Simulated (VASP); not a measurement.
# Rb6Zn6F17 (a cell with a defect) in VASP: notebook

The runs below take Rb6Zn6F17 (a cell with a defect) through single point, with LDA.

Everything below comes from runs of VASP 6.6.1. Logs are shortened: lines on timing, memory, paths and dates and some standing lists are left out, and cuts for length are marked.

### 1 The crystal as given

The cell holds a defect, 29 atoms: a = 6.006 Å, b = 6.006 Å, c = 14.702 Å, α = 90.00°, β = 90.00°, γ = 120.00°.

### 2 Single point, LDA

The input, INCAR:

```
  PREC = Accurate
  ENCUT = 520
  EDIFF = 1E-6
  ISMEAR = -1
  SIGMA = 0.05
  LREAL = Auto
  LASPH = True
  NELM = 100
  ALGO = Fast
  ISIF = 2
  LWAVE = False
  LCHARG = False
  NBANDS = 142
  NELECT = 244.0
```

The input, KPOINTS:

```
Automatic mesh
0
Gamma
  2 2 1
```

The input, POSCAR:

```
Rb6Zn6F17
1.0
    6.0057560000      0.0000000000      0.0000000000
   -3.0028780000      5.2011370000      0.0000000000
    0.0000000000      0.0000000000     14.7023850000
Rb Zn F
6 6 17
Direct
    0.6959688828      0.3531343243      0.9185856580
    0.3680255656      0.7073453362      0.4279101656
    0.3562545495      0.7135747434      0.0880265345
    0.6412572180      0.3443477840      0.5854084218
   -0.0236943196     -0.0079597980      0.2329622031
    0.0534152966      0.0533152655      0.7639100731
    0.7083290161      0.3207760149      0.1441466810
    0.3407318589      0.6830621843      0.6554378762
    0.3606675792      0.6649892129      0.8480528839
    0.7152711193      0.3001266838      0.3679062955
   -0.0212130192      0.0050950398     -0.0228670382
   -0.0132609488      0.0208992764      0.5090602647
    0.1946160536      0.3293895162      0.9046287388
    0.6405094605      0.8469686532      0.9289173151
    0.1544936381      0.8555629279      0.9155181285
    0.9510069150      0.1679440476      0.3975681497
    0.3868150687      0.1962840048      0.0986914708
    0.9077544222      0.6584521807      0.3727354439
    0.4209919446      0.2171832813      0.4390172071
    0.0667350635      0.2883215728      0.6051059063
    0.2377550792      0.8650031714      0.5716759560
    0.8890429142      0.2102232646      0.0695329363
    0.8097361854      0.6945596703      0.0808372247
    0.6458032712      0.8439693090      0.5757025136
    0.0687867677      0.5682603631      0.7637944456
    0.5126915620      0.1317404252      0.2643176600
    0.4259949266      0.5030246271      0.7465115354
    0.5033517679      0.9659426391      0.7376014164
    0.9407373493      0.5021978848      0.2301123253
```

Potentials or basis: VASP PAW LDA potentials, release 64 (Rb_sv, Zn, F).

Run with:

```sh
cat potpaw_LDA.64/Rb_sv/POTCAR potpaw_LDA.64/Zn/POTCAR potpaw_LDA.64/F/POTCAR > POTCAR
mpirun -np 1 vasp_std > vasp.out
```

OUTCAR:

```text
PREC = Accurate
   ENCUT = 520
   EDIFF = 1E-6
   ISMEAR = -1
   LREAL = Auto
   LASPH = True
   NELM = 100
   ISIF = 2
   NELECT = 244.0

 ion  position               nearest neighbor table
   1  0.696  0.353  0.919-  22 2.83  14 2.89  15 2.89  13 2.95  23 2.99  25 2.99  13 3.08  17 3.10
                            15 3.13  14 3.15   7 3.32  28 3.34  27 3.36  11 3.40  11 3.51   9 3.52
   2  0.368  0.707  0.428-  21 2.59  24 2.61  18 2.75  19 2.92  16 2.98  19 3.12  10 3.22  16 3.23
                            26 3.29   8 3.35  12 3.43  20 3.44  18 3.49  10 3.54  29 3.66  12 3.77
   3  0.356  0.714  0.088-  14 2.77  23 2.78  17 2.82  22 2.93  29 3.01  15 3.11  22 3.11  17 3.21
                            23 3.23   7 3.28  13 3.36  26 3.40   7 3.49   9 3.54  11 3.63  11 3.85
   4  0.641  0.344  0.585-  19 2.44  21 2.69  20 2.75  24 2.99  28 3.00  24 3.02  27 3.07  10 3.26
                            20 3.31  21 3.38  25 3.44   8 3.48  12 3.58  18 3.59   8 3.59  12 3.66
   5  0.976  0.992  0.233-  16 2.68  23 2.72  18 2.75  29 2.84  22 2.91  17 2.91  26 2.93  29 3.18
                            26 3.32   7 3.37  10 3.57   7 3.75  11 3.76  19 3.81   3 3.87   7 4.03
   6  0.053  0.053  0.764-  27 2.51  13 2.52  20 2.71  15 2.73  25 2.96  28 3.02  25 3.05  28 3.10
                            11 3.16  14 3.24   9 3.41  21 3.43  24 3.49  27 3.57   8 3.65  12 3.76
   7  0.708  0.321  0.144-  29 1.79  17 1.81  22 1.88  26 2.11  23 2.22   3 3.28   1 3.32   5 3.37
                             3 3.49   5 3.75   3 3.96   5 4.03
   8  0.341  0.683  0.655-  28 1.91  21 1.94  27 1.94  24 1.97  25 2.13  20 2.23   9 2.84   2 3.35
                             4 3.48   4 3.59   6 3.65   4 3.78   6 3.78   6 4.04
   9  0.361  0.665  0.848-  14 1.90  27 1.93  13 1.93  25 1.98  28 2.26  15 2.29   8 2.84   6 3.41
                             1 3.52   3 3.54   1 3.61   1 3.73   6 3.82   6 3.83
  10  0.715  0.300  0.368-  18 1.87  19 1.89  26 1.90  16 1.99  29 2.40   2 3.22   4 3.26   2 3.54
                             5 3.57   2 4.03   5 4.14   5 4.34
  11  0.979  0.005  0.977-  14 1.90  15 1.92  13 2.02  22 2.08  23 2.22   6 3.16   1 3.40   1 3.51
                             3 3.63   5 3.76   1 3.83   3 3.85   3 4.03
  12  0.987  0.021  0.509-  16 1.92  20 2.01  24 2.03  21 2.33   2 3.43   4 3.58   4 3.66   4 3.69
                             6 3.76   2 3.77   2 3.81   5 4.06
  13  0.195  0.329  0.905-   9 1.93  11 2.02   6 2.52   1 2.95   1 3.08   3 3.36
  14  0.641  0.847  0.929-   9 1.90  11 1.90   3 2.77   1 2.89   1 3.15   6 3.24
  15  0.154  0.856  0.916-  11 1.92   9 2.29   6 2.73   1 2.89   3 3.11   1 3.13
  16  0.951  0.168  0.398-  12 1.92  10 1.99   5 2.68   2 2.98   2 3.23   4 3.77
  17  0.387  0.196  0.099-   7 1.81   3 2.82   5 2.91   1 3.10   3 3.21
  18  0.908  0.658  0.373-  10 1.87   2 2.75   5 2.75   2 3.49   4 3.59
  19  0.421  0.217  0.439-  10 1.89   4 2.44   2 2.92   2 3.12   5 3.81
  20  0.067  0.288  0.605-  12 2.01   8 2.23   6 2.71   4 2.75   4 3.31   2 3.44
  21  0.238  0.865  0.572-   8 1.94  12 2.33   2 2.59   4 2.69   4 3.38   6 3.43
  22  0.889  0.210  0.070-   7 1.88  11 2.08   1 2.83   5 2.91   3 2.93   3 3.11
  23  0.810  0.695  0.081-   7 2.22  11 2.22   5 2.72   3 2.78   1 2.99   3 3.23
  24  0.646  0.844  0.576-   8 1.97  12 2.03   2 2.61   4 2.99   4 3.02   6 3.49
  25  0.069  0.568  0.764-   9 1.98   8 2.13   6 2.96   1 2.99   6 3.05   4 3.44
  26  0.513  0.132  0.264-  10 1.90   7 2.11   5 2.93   2 3.29   5 3.32   3 3.40
  27  0.426  0.503  0.747-   9 1.93   8 1.94   6 2.51   4 3.07   1 3.36   6 3.57
  28  0.503  0.966  0.738-   8 1.91   9 2.26   4 3.00   6 3.02   6 3.10   1 3.34
[... 197 lines left out ...]
   LHFCALC =     F    Hartree Fock is set to
   AEXX    =    0.0000 exact exchange contribution
   IVDW    =     0    specifies the selected vdW correction
   LEPSILON=     F    determine dielectric tensor
   LRPA    =     F    only Hartree local field effects (RPA)
 non-spin polarized calculation
 RMM-DIIS sequential band-by-band and
  energy-cutoff  :      520.00
  volume of cell :      459.25
 maximum number of plane-waves:     12403
 NGX is ok and might be reduce to    48
   NGX = 23   NGY = 23   NGZ = 55

 number of electron     244.0000006 magnetization

 Free energy of the ion-electron system (eV)
  ---------------------------------------------------
  ext. energy  EPLUGINS =         0.00000000
  ---------------------------------------------------
  free energy    TOTEN  =      -127.08626481 eV

  energy without entropy =     -127.08626481  energy(sigma->0) =     -127.08626481

 E-fermi :  -0.4476     XC(G=0):  -9.8287

 val. band max:       -1.6440944923   @ k =   0.0000   0.5000   0.0000
 cond. band min:       1.1359419024   @ k =   0.0000   0.0000   0.0000
 fundamental gap:      2.7800363946
 Fermi energy:        -0.4476319520

 k-point     1 :       0.0000    0.0000    0.0000
  band No.  band energies     occupation
      1     -25.4436      2.00000
      2     -25.1480      2.00000
      3     -25.0303      2.00000
      4     -24.9561      2.00000
      5     -24.8138      2.00000
      6     -24.3039      2.00000
[... 537 lines left out ...]
    133       6.5602      0.00000
    134       6.7340      0.00000
 [bands above 134 left out]

------------------------ aborting loop because EDIFF is reached ----------------------------------------

  FORCE on cell =-STRESS in cart. coord.  units (eV):
  Direction    XX          YY          ZZ          XY          YZ          ZX
  --------------------------------------------------------------------------------------
  -------------------------------------------------------------------------------------
  Total      -10.0235858     -8.0767203     -4.2149026      3.3972102      5.3554472      2.9554799
  in kB      -34.9687354    -28.1768123    -14.7043002     11.8516613     18.6832555     10.3106210
  external PRESSURE =     -25.9499493 kB  Pullay stress =       0.0000000 kB

 VOLUME and BASIS-vectors are now :
 -----------------------------------------------------------------------------
  energy-cutoff  :      520.00
  volume of cell :      459.25
      direct lattice vectors                 reciprocal lattice vectors
     6.005756000  0.000000000  0.000000000     0.166506931  0.096132826  0.000000000
    -3.002878000  5.201137000  0.000000000     0.000000000  0.192265653  0.000000000
     0.000000000  0.000000000 14.702385000     0.000000000  0.000000000  0.068016176

 POSITION                                       TOTAL-FORCE (eV/Angst)
 -----------------------------------------------------------------------------------
      3.11940      1.83670     13.50540        -0.187836      0.067556     -0.420467
      0.08620      3.67900      6.29130        -0.224111     -0.380888     -0.747516
     -0.00320      3.71140      1.29420        -0.236101     -0.330699      0.037555
      2.81720      1.79100      8.60690         0.438993      0.262226      1.540532
      2.88448      5.15974      3.42510         0.626223     -0.068401     -0.117099
      0.16070      0.27730     11.23130        -0.240083     -0.971254     -0.862763
[... 21 lines left out ...]
      0.12240      5.02400     10.84450         0.211054      0.699092      0.885921
      4.14180      2.61200      3.38320         1.284382      0.461665      0.321857
 -----------------------------------------------------------------------------------
    total drift:                               -0.003427     -0.004033      0.013091

  FREE ENERGIE OF THE ION-ELECTRON SYSTEM (eV)
  ---------------------------------------------------
  free  energy   TOTEN  =      -127.0862648085 eV

  energy  without entropy=     -127.0862648084  energy(sigma->0) =     -127.08626481
```

Run time: 9.2 min. Hardware: 1 thread of Intel Xeon 6975P-C (Granite Rapids), shared host; peak memory 0.5 GiB.

Results:

```yaml
Free_energy: -127.0863 eV
Largest_force: 1.861 eV/Å
Band_gap_on_the_k_mesh: 2.78 eV, indirect (least direct gap 2.84 eV)
```

Forces on the atoms (eV/Å):
```
Rb  -0.188  0.068 -0.420
Rb  -0.224 -0.381 -0.748
Rb  -0.236 -0.331  0.038
Rb   0.439  0.262  1.541
Rb   0.626 -0.068 -0.117
Rb  -0.240 -0.971 -0.863
Zn  -1.084  0.770  0.118
Zn  -0.880 -0.547  0.560
Zn  -1.376  0.814 -0.903
Zn  -0.091  0.657 -1.146
Zn   0.765  0.046  1.426
Zn   0.847  0.210  0.936
F   -0.220 -0.285  1.296
F   -0.212  0.023 -0.269
F    0.276 -0.127  0.450
F   -0.633 -0.059  0.546
F   -0.811 -0.457 -0.744
F   -0.369  0.576  1.518
F   -0.600 -0.302 -0.148
F    0.666  0.238 -1.090
F   -1.744 -0.024 -0.403
F    0.811 -0.545 -0.788
F    0.254  0.268 -0.560
F    1.429 -0.065 -0.910
F   -0.662 -0.072 -0.037
F    0.173 -0.787  0.013
F    1.789 -0.074 -0.504
F    0.211  0.699  0.886
F    1.284  0.462  0.322
```

Caveat: the k mesh is coarse (spacing up to 0.60 Å⁻¹), so the values aren't converged; the cell carries a net charge on a neutralising background, which shifts energy and pressure; the cell is charged against a uniform background, so pressure and absolute levels hang on convention.

### 3 Single point, LDA

The input, INCAR:

```
PREC     = Accurate       # precision mode
ENCUT    = 520            # plane-wave cutoff, eV
EDIFF    = 1E-7           # SCF threshold, eV
ISMEAR   = -1             # smearing method
SIGMA    = 0.05           # smearing width, eV
LREAL    = Auto         
LASPH    = True           # aspherical terms in the spheres
NELM     = 100            # most SCF steps
ALGO     = Fast           # electronic algorithm
ISIF     = 2              # what is computed and relaxed
LWAVE    = False          # write WAVECAR
LCHARG   = False          # write CHGCAR
GGA      = CA             # functional
NELECT   = 244.0        
NBANDS   = 142            # bands
```

KPOINTS is that of step 2.

The input, POSCAR:

```
Rb6Zn6F17
1.0
    6.0057560000      0.0000000000      0.0000000000
   -3.0028780000      5.2011370000      0.0000000000
    0.0000000000      0.0000000000     14.7023850000
Rb Zn F
6 6 17
Direct
    0.7388003435      0.3482507767      0.9199187751
    0.3050674774      0.6712762998      0.4361197180
    0.4024368324      0.7247838309      0.0635407113
    0.6639368198      0.3566720123      0.6013990247
    0.0028089507     -0.0014419924      0.2282010708
    0.1008052936      0.0815590899      0.7545238409
    0.7351950145      0.3989512293      0.1379640106
    0.3446171097      0.6498386795      0.6579952844
    0.3800748254      0.7071338440      0.8368710247
    0.7431170866      0.3388682129      0.3628935033
    0.0274232451     -0.0167847915     -0.0124469601
   -0.0053904488      0.0031723833      0.4991571095
    0.2158022136      0.3018955278      0.9295362623
    0.6484492072      0.7931150439      0.9156065495
    0.1913467156      0.8018246780      0.9197283298
    0.9301579421      0.1651754222      0.3994930074
    0.4037944310      0.2330067445      0.0572424134
    0.8774039346      0.6823700279      0.4080766488
    0.4490892831      0.2325837601      0.4346505686
    0.1418478550      0.3581909109      0.5697578998
    0.0879723284      0.8334139247      0.5776137681
    0.8511398964      0.2025518651      0.0640304277
    0.9543815542      0.7503743893      0.0693152846
    0.6414436504      0.7772723541      0.5744170079
    0.0537619156      0.5003136814      0.7535444079
    0.5455464160      0.0845584341      0.2477353164
    0.5338154137      0.5174253245      0.7395806871
    0.5543793259      0.9613667165      0.7490553403
    0.9953138951      0.5681257771      0.2273576702
```

Potentials or basis: VASP PAW LDA potentials, release 64 (Rb_sv, Zn, F).

Run with:

```sh
cat potpaw_LDA.64/Rb_sv/POTCAR potpaw_LDA.64/Zn/POTCAR potpaw_LDA.64/F/POTCAR > POTCAR
mpirun -np 1 vasp_std > vasp.out
```

It took 12 min on 1 thread of Intel Xeon 6975P-C (Granite Rapids), shared host; peak memory 0.5 GiB.

It converged, with:

```yaml
Free_energy: -127.0360 eV
Largest_force: 3.480 eV/Å
Band_gap_on_the_k_mesh: 3.14 eV, indirect (least direct gap 3.35 eV)
```

Forces in eV/Å, atoms in the order of the input:
```
Rb  -0.426  0.032 -1.132
Rb   0.609  0.524 -0.499
Rb  -0.220 -0.334  0.640
Rb   0.522 -0.329  0.070
Rb   0.084  0.616  0.304
Rb  -0.231 -0.855 -0.038
Zn   0.120 -1.644 -0.451
Zn   0.408 -0.060  0.058
Zn  -0.343 -1.492 -0.107
Zn  -0.480 -0.496 -1.146
Zn  -0.350  2.810 -2.023
Zn  -0.429  0.204 -0.103
F   -0.770  0.028 -1.044
F    1.634  0.723  0.755
F   -0.287  0.279 -0.360
F   -0.383  0.171 -0.126
F    1.060  0.577  1.876
F   -0.029  0.179 -0.253
F   -0.415 -0.581  0.008
F    0.020 -0.371  0.454
F    1.552 -0.192  0.819
F    0.403 -0.205  0.740
F   -0.390 -2.436  2.139
F   -0.716  0.705 -0.314
F    0.859  0.909 -0.212
F    0.264  1.444  0.257
F   -1.031  0.275  0.319
F   -0.594  0.378 -1.044
F   -0.441 -0.858  0.412
```

Levels at points of the mesh, in eV from the valence-band top:
```
           k point  band 119  band 120  band 121  band 122  band 123  band 124  band 125  band 126
(0.00, 0.00, 0.00)     -0.46     -0.42     -0.28     -0.21      3.14      4.15      4.65      5.75
(0.50, 0.00, 0.00)     -0.60     -0.37     -0.31     -0.14      4.28      5.14      5.42      6.17
(0.00, 0.50, 0.00)     -0.69     -0.34     -0.32     -0.26      4.34      5.30      5.38      6.20
(0.50, 0.50, 0.00)     -0.65     -0.52     -0.40      0.00      4.18      5.20      5.63      5.92
```

Caveat: the k mesh is coarse (spacing up to 0.60 Å⁻¹), so the values aren't converged; the cell carries a net charge on a neutralising background, which shifts energy and pressure; the cell is charged against a uniform background, so pressure and absolute levels hang on convention.
